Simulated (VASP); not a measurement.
# HfTiMo4 (F-43m) in VASP: single point with PBEsol+D3(BJ)

Aim: the single point of HfTiMo4 with PBEsol+D3(BJ).

Everything below comes from runs of VASP 6.6.1. Logs are shortened: lines on timing, memory, paths and dates and some standing lists are left out, and cuts for length are marked.

**1. The cell of the first run**

It takes space group F-43m (No. 216, cubic). Conventional cell: a = 7.514 Å, b = 7.514 Å, c = 7.514 Å, α = 90.00°, β = 90.00°, γ = 90.00°. Within 4.1 Å of Hf (site symmetry -43m) lie 12 Mo at 3.12 Å and 4 Ti at 3.25 Å. Within 4.1 Å of Ti (site symmetry -43m) lie 12 Mo at 3.11 Å and 4 Hf at 3.25 Å. Mo (site symmetry 3m) has 6 Mo at 2.65 to 2.66 Å and 3 Ti at 3.11 Å and 3 Hf at 3.12 Å within 3.5 Å.

**2. Single point, PBEsol+D3(BJ)**

Input file INCAR:

```
SYSTEM = HfTiMo4
PREC = Accurate
ENCUT = 520
EDIFF = 1E-7
ISMEAR = 1
SIGMA = 0.1
LREAL = .FALSE.
LASPH = .TRUE.
NELM = 60
ALGO = Normal
ISIF = 2
LWAVE = .FALSE.
LCHARG = .FALSE.
GGA = PS
IVDW = 12
NBANDS = 48
```

Input file KPOINTS:

```
regular mesh
0
G
  5 5 5
  0 0 0
```

Input file POSCAR:

```
HfTiMo4
1.0
    0.0000000000      3.7569170000      3.7569170000
    3.7569170000      0.0000000000      3.7569170000
    3.7569170000      3.7569170000      0.0000000000
Hf Ti Mo
1 1 4
Direct
    0.7500000000      0.7500000000      0.7500000000
    0.0000000000      0.0000000000      0.0000000000
    0.3749120000      0.3749120000      0.3749120000
    0.8752640000      0.3749120000      0.3749120000
    0.3749120000      0.3749120000      0.8752640000
    0.3749120000      0.8752640000      0.3749120000
```

Potentials or basis: VASP PAW PBE potentials, release 64 (Hf_pv, Ti_sv, Mo_sv).

Run with:

```bash
cat potpaw_PBE.64/Hf_pv/POTCAR potpaw_PBE.64/Ti_sv/POTCAR potpaw_PBE.64/Mo_sv/POTCAR > POTCAR
mpirun -np 1 vasp_std > vasp.out
```

OUTCAR:

```text
SYSTEM = HfTiMo4
   PREC = Accurate
   ENCUT = 520
   EDIFF = 1E-7
   ISMEAR = 1
   LREAL = .FALSE.
   LASPH = .TRUE.
   NELM = 60
   ISIF = 2
   GGA = PS
   IVDW = 12
 IVDW          = 12

 ion  position               nearest neighbor table
   1  0.750  0.750  0.750-   4 3.12   5 3.12   6 3.12   3 3.12   3 3.12   3 3.12   6 3.12   4 3.12
                             6 3.12   5 3.12   4 3.12   5 3.12   2 3.25   2 3.25   2 3.25   2 3.25
   2  0.000  0.000  0.000-   4 3.11   6 3.11   4 3.11   5 3.11   5 3.11   6 3.11   3 3.11   3 3.11
                             3 3.11   4 3.11   5 3.11   6 3.11   1 3.25   1 3.25   1 3.25   1 3.25
   3  0.375  0.375  0.375-   4 2.65   5 2.65   6 2.65   4 2.66   6 2.66   5 2.66   2 3.11   2 3.11
                             2 3.11   1 3.12   1 3.12   1 3.12
   4  0.875  0.375  0.375-   3 2.65   5 2.65   6 2.65   6 2.66   5 2.66   3 2.66   2 3.11   2 3.11
                             2 3.11   1 3.12   1 3.12   1 3.12
   5  0.375  0.375  0.875-   3 2.65   4 2.65   6 2.65   6 2.66   4 2.66   3 2.66   2 3.11   2 3.11
                             2 3.11   1 3.12   1 3.12   1 3.12
   6  0.375  0.875  0.375-   3 2.65   4 2.65   5 2.65   4 2.66   5 2.66   3 2.66   2 3.11   2 3.11
                             2 3.11   1 3.12   1 3.12   1 3.12

  LATTYP: Found a face centered cubic cell.
 ALAT       =     7.5138340000

  Lattice vectors:

 A1 = (   0.0000000000,   3.7569170000,   3.7569170000)
 A2 = (   3.7569170000,   0.0000000000,   3.7569170000)
 A3 = (   3.7569170000,   3.7569170000,   0.0000000000)

Analysis of symmetry for initial positions (statically):
=====================================================================
 Subroutine PRICEL returns:
 Original cell was already a primitive cell.

 Routine SETGRP: Setting up the symmetry group for a
 face centered cubic supercell.

 Subroutine GETGRP returns: Found 24 space group operations
 (whereof 24 operations were pure point group operations)
 out of a pool of 48 trial point group operations.

The static configuration has the point symmetry T_d .

Analysis of symmetry for dynamics (positions and initial velocities):
=====================================================================
 Subroutine PRICEL returns:
 Original cell was already a primitive cell.

 Routine SETGRP: Setting up the symmetry group for a
 face centered cubic supercell.

 Subroutine GETGRP returns: Found 24 space group operations
 (whereof 24 operations were pure point group operations)
 out of a pool of 48 trial point group operations.

The dynamic configuration has the point symmetry T_d .

 Subroutine INISYM returns: Found 24 space group operations
 (whereof 24 operations are pure point group operations),
 and found     1 'primitive' translations

----------------------------------------------------------------------------------------
[... 96 lines left out ...]
   PSTRESS=    0.0 pullay stress
   NELECT =      78.0000    total number of electrons
   NUPDOWN=      -1.0000    fix difference up-down
   EMIN   =  10.00;   EMAX   =-10.00  energy-range for DOS
   EFERMI =   0.00;   METHOD = LEGACY
   ISMEAR =     1;   SIGMA  =   0.10  broadening in eV -4-tet -1-fermi 0-gaus
   EFERMI_NEDOS =   21; number of points for ismear=-14 and -15
   IALGO  =     38    algorithm
   IMIX   =      4    mixing-type and parameters
     AMIX     =   0.40;   BMIX     =  1.00
     AMIX_MAG =   1.60;   BMIX_MAG =  1.00
  volume/ion in A,a.u.               =      17.68       119.28
  Fermi-wavevector in a.u.,A,eV,Ry     =   1.477740  2.792524 29.711263  2.183716
  Thomas-Fermi vector in A             =   2.592107
   LORBIT       =      0    0 simple, 1 ext, 2 COOP (PROOUT), +10 PAW based schemes
   GGA     = PS    functional components
   LHFCALC =     F    Hartree Fock is set to
   AEXX    =    0.0000 exact exchange contribution
   IVDW    =    12    specifies the selected vdW correction
   LEPSILON=     F    determine dielectric tensor
   LRPA    =     F    only Hartree local field effects (RPA)
 non-spin polarized calculation
 Methfessel and Paxton  Order N= 1 SIGMA  =   0.10
  energy-cutoff  :      520.00
  volume of cell :      106.05
 maximum number of plane-waves:      2869
   NGX = 19   NGY = 19   NGZ = 19

 number of electron      78.0000004 magnetization

 Free energy of the ion-electron system (eV)
  ---------------------------------------------------
  ext. energy  EPLUGINS =         0.00000000
  ---------------------------------------------------
  free energy    TOTEN  =       -66.25669212 eV

  energy without entropy =      -66.25154438  energy(sigma->0) =      -66.25497621

 E-fermi :   9.1410     XC(G=0): -12.5311

 val. band max:        9.0956545386   @ k =   0.2000   0.0000   0.0000
 cond. band min:       9.1537853293   @ k =   0.4000   0.2000   0.0000
 fundamental gap:      0.0581307907
 Fermi energy:         9.1410488896

 k-point     1 :       0.0000    0.0000    0.0000
  band No.  band energies     occupation
      1     -51.4985      2.00000
      2     -51.1885      2.00000
      3     -51.1885      2.00000
      4     -51.1885      2.00000
      5     -47.6051      2.00000
      6     -26.7803      2.00000
[... 499 lines left out ...]
     47      11.4768      0.00000
     48      11.6921      0.00000

------------------------ aborting loop because EDIFF is reached ----------------------------------------

 Edisp (eV)   -3.72797

 E8    (eV) :    -2.6371

  FORCE on cell =-STRESS in cart. coord.  units (eV):
  Direction    XX          YY          ZZ          XY          YZ          ZX
  --------------------------------------------------------------------------------------
  -------------------------------------------------------------------------------------
  Total      -8.81986    -8.81986    -8.81986     0.00000     0.00000     0.00000
  in kB    -133.24397  -133.24397  -133.24397     0.00000     0.00000     0.00000
  external pressure =     -133.24 kB  Pullay stress =        0.00 kB

 VOLUME and BASIS-vectors are now :
 -----------------------------------------------------------------------------
  energy-cutoff  :      520.00
  volume of cell :      106.05
      direct lattice vectors                 reciprocal lattice vectors
     0.000000000  3.756917000  3.756917000    -0.133087848  0.133087848  0.133087848
     3.756917000  0.000000000  3.756917000     0.133087848 -0.133087848  0.133087848
     3.756917000  3.756917000  0.000000000     0.133087848  0.133087848 -0.133087848

 POSITION                                       TOTAL-FORCE (eV/Angst)
 -----------------------------------------------------------------------------------
      5.63538      5.63538      5.63538        -0.000000     -0.000000     -0.000000
      0.00000      0.00000      0.00000        -0.000000     -0.000000     -0.000000
      2.81703      2.81703      2.81703         0.000177      0.000177      0.000177
      2.81703      4.69681      4.69681         0.000177     -0.000177     -0.000177
      4.69681      4.69681      2.81703        -0.000177     -0.000177      0.000177
      4.69681      2.81703      4.69681        -0.000177      0.000177     -0.000177
 -----------------------------------------------------------------------------------
    total drift:                                0.000000      0.000000      0.000000

  FREE ENERGIE OF THE ION-ELECTRON SYSTEM (eV)
  ---------------------------------------------------
  free  energy   TOTEN  =       -69.9846640839 eV

  energy  without entropy=      -69.9795163392  energy(sigma->0) =      -69.98294817
```

Run time: 1.9 min. Hardware: 1 thread of Intel Xeon Platinum 8259CL at 2.50GHz (Skylake/Cascade Lake), shared host; peak memory 0.26 GiB.

Results:

| Property | Result |
| --- | --- |
| Free energy | -69.9847 eV |
| Pressure | -13.3 GPa |
| Band gap on the k mesh | zero (bands 39 and 40 overlap by 1.12 eV) |
| Dispersion energy per atom | -0.621 eV |

Levels at points of the mesh, in eV from the Fermi level:
| k point | band 34 | band 35 | band 36 | band 37 | band 38 | band 39 | band 40 | band 41 | band 42 | band 43 |
| --- | --- | --- | --- | --- | --- | --- | --- | --- | --- | --- |
| (0.00, 0.00, 0.00) | -0.25 | -0.25 | 0.33 | 0.33 | 0.33 | 0.87 | 0.87 | 0.87 | 1.35 | 1.35 |

Caveat: the cell stands under tension; the PAW data sets were made with another functional, which shifts forces and pressure a little; spin-orbit coupling is left out, which moves the levels of the heavy elements.

The gap in the log of VASP goes by the Fermi energy; the results here count the filled bands.